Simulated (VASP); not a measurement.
# ScIr (Pm-3m) in VASP: notebook, part 3 of 3

VASP 6.6.1. Earlier steps stand in the parts before.

## 5. Relaxation of the atoms, r2SCAN

Input file POSCAR:

```
ScIr
1.0
    3.2348722400      0.0000000000      0.0000000000
    0.0000000000      3.2348722400      0.0000000000
    0.0000000000      0.0000000000      3.2348722400
Sc Ir
1 1
Direct
    0.5000000000      0.5000000000      0.5000000000
    0.0000000000      0.0000000000      0.0000000000
```

Input file INCAR.step1:

```
SYSTEM = ScIr
PREC     = Accurate       ! precision mode
ENCUT    = 520            ! plane-wave cutoff, eV
ISMEAR   = -1             ! smearing method
SIGMA    = 0.1            ! smearing width, eV
LREAL    = .FALSE.        ! projectors in reciprocal space
LASPH    = .TRUE.         ! aspherical terms in the spheres
NELM     = 80             ! most SCF steps
GGA      = PE             ! functional
ALGO     = Normal         ! electronic algorithm
EDIFF    = 1E-4           ! SCF threshold, eV
LWAVE    = .TRUE.         ! write WAVECAR
LCHARG   = .FALSE.        ! write CHGCAR
```

Input file INCAR.step2:

```
SYSTEM = ScIr
PREC     = Accurate       ! precision mode
ENCUT    = 520            ! plane-wave cutoff, eV
EDIFF    = 1E-6           ! SCF threshold, eV
ISMEAR   = -1             ! smearing method
SIGMA    = 0.1            ! smearing width, eV
LREAL    = .FALSE.        ! projectors in reciprocal space
LASPH    = .TRUE.         ! aspherical terms in the spheres
NELM     = 80             ! most SCF steps
ALGO     = Normal         ! electronic algorithm
ISIF     = 2              ! what is computed and relaxed
LWAVE    = .FALSE.        ! write WAVECAR
LCHARG   = .FALSE.        ! write CHGCAR
METAGGA  = R2SCAN         ! meta-GGA
LMIXTAU  = .TRUE.       
IBRION   = 2              ! ionic algorithm
NSW      = 50             ! ionic steps
EDIFFG   = -0.01          ! ionic threshold
ISTART   = 1
```

Input file KPOINTS:

```
regular mesh
0
G
  10 10 10
  0 0 0
```

Potentials or basis: VASP PAW PBE potentials, release 64 (Sc_sv, Ir).

On the command line:

```sh
cat potpaw_PBE.64/Sc_sv/POTCAR potpaw_PBE.64/Ir/POTCAR > POTCAR
cp INCAR.step1 INCAR
mpirun -np 1 vasp_std > vasp.out
cp INCAR.step2 INCAR
mpirun -np 1 vasp_std > vasp.out
```

OUTCAR:

```text
SYSTEM = ScIr
   PREC = Accurate
   ENCUT = 520
   EDIFF = 1E-6
   ISMEAR = -1
   LREAL = .FALSE.
   LASPH = .TRUE.
   NELM = 80
   ISIF = 2
   METAGGA = R2SCAN
   IBRION = 2
   NSW = 50
   EDIFFG = -0.01
   ISTART = 1

 ion  position               nearest neighbor table
   1  0.500  0.500  0.500-   2 2.80   2 2.80   2 2.80   2 2.80   2 2.80   2 2.80   2 2.80   2 2.80

   2  0.000  0.000  0.000-   1 2.80   1 2.80   1 2.80   1 2.80   1 2.80   1 2.80   1 2.80   1 2.80

  LATTYP: Found a simple cubic cell.
 ALAT       =     3.2348722400

  Lattice vectors:

 A1 = (   3.2348722400,   0.0000000000,   0.0000000000)
 A2 = (   0.0000000000,   3.2348722400,   0.0000000000)
 A3 = (   0.0000000000,   0.0000000000,   3.2348722400)

Analysis of symmetry for initial positions (statically):
=====================================================================
 Subroutine PRICEL returns:
 Original cell was already a primitive cell.

 Routine SETGRP: Setting up the symmetry group for a
 simple cubic supercell.

 Subroutine GETGRP returns: Found 48 space group operations
 (whereof 48 operations were pure point group operations)
 out of a pool of 48 trial point group operations.

The static configuration has the point symmetry O_h .

Analysis of symmetry for dynamics (positions and initial velocities):
=====================================================================
 Subroutine PRICEL returns:
 Original cell was already a primitive cell.

 Routine SETGRP: Setting up the symmetry group for a
 simple cubic supercell.

 Subroutine GETGRP returns: Found 48 space group operations
 (whereof 48 operations were pure point group operations)
 out of a pool of 48 trial point group operations.

The dynamic configuration has the point symmetry O_h .

 Subroutine INISYM returns: Found 48 space group operations
 (whereof 48 operations are pure point group operations),
 and found     1 'primitive' translations

----------------------------------------------------------------------------------------

                                     Primitive cell

  volume of cell :      33.8510

  direct lattice vectors                    reciprocal lattice vectors
     3.234872240  0.000000000  0.000000000     0.309131219  0.000000000  0.000000000
     0.000000000  3.234872240  0.000000000     0.000000000  0.309131219  0.000000000
     0.000000000  0.000000000  3.234872240     0.000000000  0.000000000  0.309131219

  length of vectors
     3.234872240  3.234872240  3.234872240     0.309131219  0.309131219  0.309131219

  position of ions in fractional coordinates (direct lattice)
     0.500000000  0.500000000  0.500000000
     0.000000000  0.000000000  0.000000000

  ion indices of the primitive-cell ions
   primitive index   ion index
                 1           1
                 2           2

----------------------------------------------------------------------------------------

 KPOINTS: regular mesh

Automatic generation of k-mesh.
 Grid dimensions read from file:
 generate k-points for:   10   10   10

 Generating k-lattice:

  Cartesian coordinates                     Fractional coordinates (reciprocal lattice)
     0.030913122  0.000000000  0.000000000     0.100000000  0.000000000  0.000000000
     0.000000000  0.030913122  0.000000000     0.000000000  0.100000000  0.000000000
     0.000000000  0.000000000  0.030913122     0.000000000  0.000000000  0.100000000

  Length of vectors
     0.030913122  0.030913122  0.030913122

  Shift w.r.t. Gamma in fractional coordinates (k-lattice)
     0.000000000  0.000000000  0.000000000

 Subroutine IBZKPT returns following result:
 ===========================================

 Found     56 irreducible k-points:

 Following reciprocal coordinates:
            Coordinates               Weight
  0.000000  0.000000  0.000000      1.000000
  0.100000  0.000000  0.000000      6.000000
  0.200000  0.000000  0.000000      6.000000
  0.300000  0.000000  0.000000      6.000000
  0.400000  0.000000  0.000000      6.000000
  0.500000  0.000000  0.000000      3.000000
[... 16 lines left out ...]
  0.200000  0.100000  0.100000     24.000000
  0.300000  0.100000  0.100000     24.000000
 [... further k-points ...]
   k-points           NKPTS =     56   k-points in BZ     NKDIM =     56   number of bands    NBANDS=     14
   number of dos      NEDOS =    301   number of ions     NIONS =      2
   total plane-waves  NPLWV =  13824
   dimension x,y,z NGX =    24 NGY =   24 NGZ =   24
   dimension x,y,z NGXF=    48 NGYF=   48 NGZF=   48
   ions per type =               1   1
   NGX,Y,Z   is equivalent  to a cutoff of  12.33, 12.33, 12.33 a.u.
   NGXF,Y,Z  is equivalent  to a cutoff of  24.67, 24.67, 24.67 a.u.
 SYSTEM =  ScIr
   PREC   = accura    normal or accurate (medium, high low for compatibility)
   ISTART =      1    job   : 0-new  1-cont  2-samecut
   ICHARG =      0    charge: 1-file 2-atom 10-const
   ISPIN  =      1    spin polarized calculation?
   LNONCOLLINEAR =      F non collinear calculations
   LSORBIT =      F    spin-orbit coupling
   LASPH  =      T    aspherical Exc in radial PAW
   ENCUT  =  520.0 eV  38.22 Ry    6.18 a.u.   6.01  6.01  6.01*2*pi/ulx,y,z
   NELM   =     80;   NELMIN=  2; NELMDL=  0     # of ELM steps
   EDIFF  = 0.1E-05   stopping-criterion for ELM
   LREAL  =      F    real-space projection
   EDIFFG = -.1E-01   stopping-criterion for IOM
   NSW    =     50    number of steps for IOM
   IBRION =      2    ionic relax: 0-MD 1-quasi-New 2-CG
   NFREE  =      1    steps in history (QN), initial steepest desc. (CG)
   ISIF   =      2    stress and relaxation
   ISYM   =      2    0-nonsym 1-usesym 2-fastsym
   POTIM  = 0.5000    time-step for ionic-motion
   TEBEG  =    0.0;   TEEND  =   0.0 temperature during run
   PSTRESS=    0.0 pullay stress
   NELECT =      20.0000    total number of electrons
   NUPDOWN=      -1.0000    fix difference up-down
   EMIN   =  10.00;   EMAX   =-10.00  energy-range for DOS
   EFERMI =   0.00;   METHOD = LEGACY
   ISMEAR =    -1;   SIGMA  =   0.10  broadening in eV -4-tet -1-fermi 0-gaus
   EFERMI_NEDOS =   21; number of points for ismear=-14 and -15
   IALGO  =     38    algorithm
   IMIX   =      4    mixing-type and parameters
     AMIX     =   0.40;   BMIX     =  1.00
     AMIX_MAG =   1.60;   BMIX_MAG =  1.00
  volume/ion in A,a.u.               =      16.93       114.22
  Fermi-wavevector in a.u.,A,eV,Ry     =   1.373708  2.595931 25.675188  1.887073
  Thomas-Fermi vector in A             =   2.499200
   LORBIT       =      0    0 simple, 1 ext, 2 COOP (PROOUT), +10 PAW based schemes
   METAGGA = R2SCAN    functional components
   LHFCALC =     F    Hartree Fock is set to
   AEXX    =    0.0000 exact exchange contribution
   IVDW    =     0    specifies the selected vdW correction
   LEPSILON=     F    determine dielectric tensor
   LRPA    =     F    only Hartree local field effects (RPA)
 conjugate gradient relaxation of ions
 non-spin polarized calculation
  energy-cutoff  :      520.00
  volume of cell :       33.85
 maximum number of plane-waves:       934
   NGX = 13   NGY = 13   NGZ = 13

 number of electron      20.0000000 magnetization

 Free energy of the ion-electron system (eV)
  ---------------------------------------------------
  ext. energy  EPLUGINS =         0.00000000
  ---------------------------------------------------
  free energy    TOTEN  =       -66.00891211 eV

  energy without entropy =      -65.98222161  energy(sigma->0) =      -65.99556686

 E-fermi :   6.9940     XC(G=0): -13.1962

 val. band max:        6.9313864237   @ k =   0.5000   0.5000   0.2000
 cond. band min:       7.0651976130   @ k =   0.5000   0.4000   0.4000
 fundamental gap:      0.1338111893
 Fermi energy:         6.9939736184

 k-point     1 :       0.0000    0.0000    0.0000
  band No.  band energies     occupation
      1     -44.3753      2.00000
      2     -21.9398      2.00000
      3     -21.9398      2.00000
      4     -21.9398      2.00000
      5      -1.2640      2.00000
      6       2.0483      2.00000
      7       2.0483      2.00000
      8       5.0539      2.00000
      9       5.0539      2.00000
     10       5.0539      2.00000
     11       9.5045      0.00000
     12       9.5045      0.00000
     13      11.4675      0.00000
     14      11.4675      0.00000
[... 377 lines left out ...]
      1     -44.3530      2.00000
      2     -22.1173      2.00000
      3     -21.9537      2.00000
      4     -21.9535      2.00000
      5       0.6343      2.00000
      6       2.8488      2.00000
      7       3.2155      2.00000
      8       4.4941      2.00000
      9       4.5399      2.00000
     10       5.1259      2.00000
     11       8.5775      0.00000
     12       8.8946      0.00000
     13       9.4832      0.00000
     14       9.6198      0.00000

 [... further k-points ...]
[... 5 lines left out ...]
  --------------------------------------------------------------------------------------
  -------------------------------------------------------------------------------------
  Total       -0.5680714     -0.5680714     -0.5680714     -0.0000000      0.0000000      0.0000000
  in kB      -26.8869851    -26.8869851    -26.8869851     -0.0000000      0.0000000      0.0000000
  external PRESSURE =     -26.8869851 kB  Pullay stress =       0.0000000 kB

 VOLUME and BASIS-vectors are now :
 -----------------------------------------------------------------------------
  energy-cutoff  :      520.00
  volume of cell :       33.85
      direct lattice vectors                 reciprocal lattice vectors
     3.234872240  0.000000000  0.000000000     0.309131219  0.000000000  0.000000000
     0.000000000  3.234872240  0.000000000     0.000000000  0.309131219  0.000000000
     0.000000000  0.000000000  3.234872240     0.000000000  0.000000000  0.309131219

 POSITION                                       TOTAL-FORCE (eV/Angst)
 -----------------------------------------------------------------------------------
      1.61744      1.61744      1.61744         0.000000      0.000000      0.000000
      0.00000      0.00000      0.00000         0.000000      0.000000      0.000000
 -----------------------------------------------------------------------------------
    total drift:                                0.000000      0.000000     -0.000000

  FREE ENERGIE OF THE ION-ELECTRON SYSTEM (eV)
  ---------------------------------------------------
  free  energy   TOTEN  =       -66.0089121140 eV

  energy  without entropy=      -65.9822216133  energy(sigma->0) =      -65.99556686

 reached required accuracy - stopping structural energy minimisation
```

Run time: 29 s. Hardware: 1 thread of Intel Xeon 6975P-C (Granite Rapids), shared host; peak memory 0.16 GiB.

Results:

| Property | Result |
| --- | --- |
| Free energy | -66.0089 eV |
| Pressure after relaxing | -2.7 GPa |
| Band gap on the k mesh | zero (bands 10 and 11 overlap by 0.58 eV) |

Final structure:
```
Sc Ir
1.0
     3.23487    0.00000    0.00000
     0.00000    3.23487    0.00000
     0.00000    0.00000    3.23487
Sc Ir
1 1
Direct
  0.50000 0.50000 0.50000
  0.00000 0.00000 0.00000
```

Levels at points of the mesh, in eV from the Fermi level:
```csv
k point,band 6,band 7,band 8,band 9,band 10,band 11,band 12,band 13,band 14
"(0.00, 0.00, 0.00)",-4.95,-4.95,-1.94,-1.94,-1.94,2.51,2.51,4.47,4.47
"(0.50, 0.00, 0.00)",-3.86,-3.06,-2.43,-2.43,-1.39,0.45,0.46,1.84,1.84
"(0.50, 0.50, 0.00)",-5.02,-3.30,-3.30,-0.21,0.39,0.73,0.73,3.00,4.53
"(0.50, 0.50, 0.50)",-3.83,-3.83,-1.06,-1.06,-1.06,-0.13,-0.13,4.51,4.62
```

Caveat: the relaxation stopped at its first step, so nothing moved; the PAW data sets were made with another functional, which shifts forces and pressure a little; spin-orbit coupling is left out, which moves the levels of the heavy elements.

## 6. Summary

| task | potentials or basis | cell | cutoff (eV) | gap on the mesh (eV) | pressure (GPa) |
| --- | --- | --- | --- | --- | --- |
| single point | VASP PAW PBE potentials, release 64 (Sc_sv, Ir_sv_GW) | a = 3.235 Å, 2 atoms | 620 | none | -3.1 |
| single point | VASP PAW PBE potentials, release 64 (Sc_sv, Ir_sv_GW) | a = 3.170 Å, 2 atoms | 620 | none | 8.4 |
| relaxation of the atoms | VASP PAW PBE potentials, release 64 (Sc_sv, Ir) | atoms relaxed from a = 3.214 Å, 2 atoms | 520 | none | 0.8 |
| relaxation of the atoms | VASP PAW PBE potentials, release 64 (Sc_sv, Ir) | atoms relaxed from a = 3.235 Å, 2 atoms | 520 | none | -2.7 |

Alike in all rows: level r2SCAN; no spin polarisation; k mesh 10 × 10 × 10; smearing fermi-dirac 0.1 eV.

Caveats: the PAW data sets were made with another functional, which shifts forces and pressure a little; spin-orbit coupling is left out, which moves the levels of the heavy elements; the relaxation stopped at its first step, so nothing moved (at least some runs); the cell stands under tension (at least some runs); the cell stands under pressure (at least some runs).

Total energies depend on the potentials used, so only differences within one code and one set of settings carry meaning.

The gap in the log of VASP goes by the Fermi energy; the results here count the filled bands.